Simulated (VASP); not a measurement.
Write the native input for VASP 6.6.1 that does the following.

```
Task                   : single point
Functional             : PBE
Dispersion             : D3(BJ)
Potentials or basis    : VASP PAW PBE potentials, release 64 (K_sv, Ti_sv, F)
Cutoff                 : 520 eV
k mesh                 : 1 × 1 × 1
Occupations            : fermi-dirac, width 0.05 eV
Spin                   : no spin polarisation
Dipole correction      : no
Further INCAR settings : LREAL = Auto; ALGO = Normal; EDIFF = 1e-06; NBANDS = 112
```

The structure of K4Ti4F15 (a cell with a defect) lies in POSCAR:

```
K4Ti4F15
1.0
    6.4611080000     -4.2362550000      0.0000000000
    6.4611080000      4.2362550000      0.0000000000
   -2.4976160000      0.0000000000      7.7705540000
K Ti F
4 4 15
Direct
    0.6660563220      0.6515623881      0.3164124463
    0.3191285826      0.3412235698      0.1817759712
    0.6890866548      0.6256815953      0.8225282264
    0.2746247005      0.3492424938      0.6599786836
    0.1611440992      0.8271804922     -0.0079788391
    0.8655809973      0.1718078415      0.0131650845
    0.1852990181      0.8032268812      0.4990249086
    0.8089946036      0.2074963463      0.5071067005
    0.1557861555      0.5589252489      0.4188504449
    0.5324648959      0.2595587559      0.4546136608
    0.1853389991      0.8479997690      0.2447187163
    0.8382356020      0.2191982683      0.2622078168
    0.4179233597      0.8114076991      0.0341288407
    0.8878688090      0.3994185151      0.0759534005
    0.9007258164      0.8967600495      0.4553343301
    0.0972081728      0.0790081352      0.5910646783
    0.1009107354      0.5883223761      0.9390192771
    0.5893588443      0.2470281772      0.9594296623
    0.2141731148      0.7720007243      0.7370130881
    0.8231563464      0.1818587853      0.7384286886
    0.4674221586      0.7423583936      0.5532166690
    0.8719126871      0.4404938986      0.5642583528
    0.8680724934      0.8959508908      0.9339488536
```

These files were run (other wordings do the same):

INCAR

```
SYSTEM = K4Ti4F15
PREC = Accurate
ENCUT = 520
EDIFF = 1E-6
ISMEAR = -1
SIGMA = 0.05
LREAL = Auto
LASPH = .TRUE.
NELM = 100
ALGO = Normal
ISIF = 2
LWAVE = .FALSE.
LCHARG = .FALSE.
GGA = PE
IVDW = 12
NBANDS = 112
```

KPOINTS

```
regular mesh
0
G
  1 1 1
  0 0 0
```

Potentials or basis: VASP PAW PBE potentials, release 64 (K_sv, Ti_sv, F).

Run with:

```sh
$ cat potpaw_PBE.64/K_sv/POTCAR potpaw_PBE.64/Ti_sv/POTCAR potpaw_PBE.64/F/POTCAR > POTCAR
$ mpirun -np 1 vasp_gam > vasp.out
```

Results of the run:

The pressure is -1.5 GPa, the largest force is 2.619 eV/Å and the band gap on the k mesh is none (metal or under the smearing width). The dispersion energy per atom is -0.116 eV.

Caveat: an odd number of electrons without spin polarisation forces a metal; a magnetic or distorted state may lie lower; semilocal functionals often make such compounds metallic where correlation or magnetic order opens a gap, which also shifts bond lengths.

Wall time 110 s on 1 thread of Intel(R) Xeon(R) 6975P-C (Granite Rapids) (shared host), peak memory 0.47 GiB.
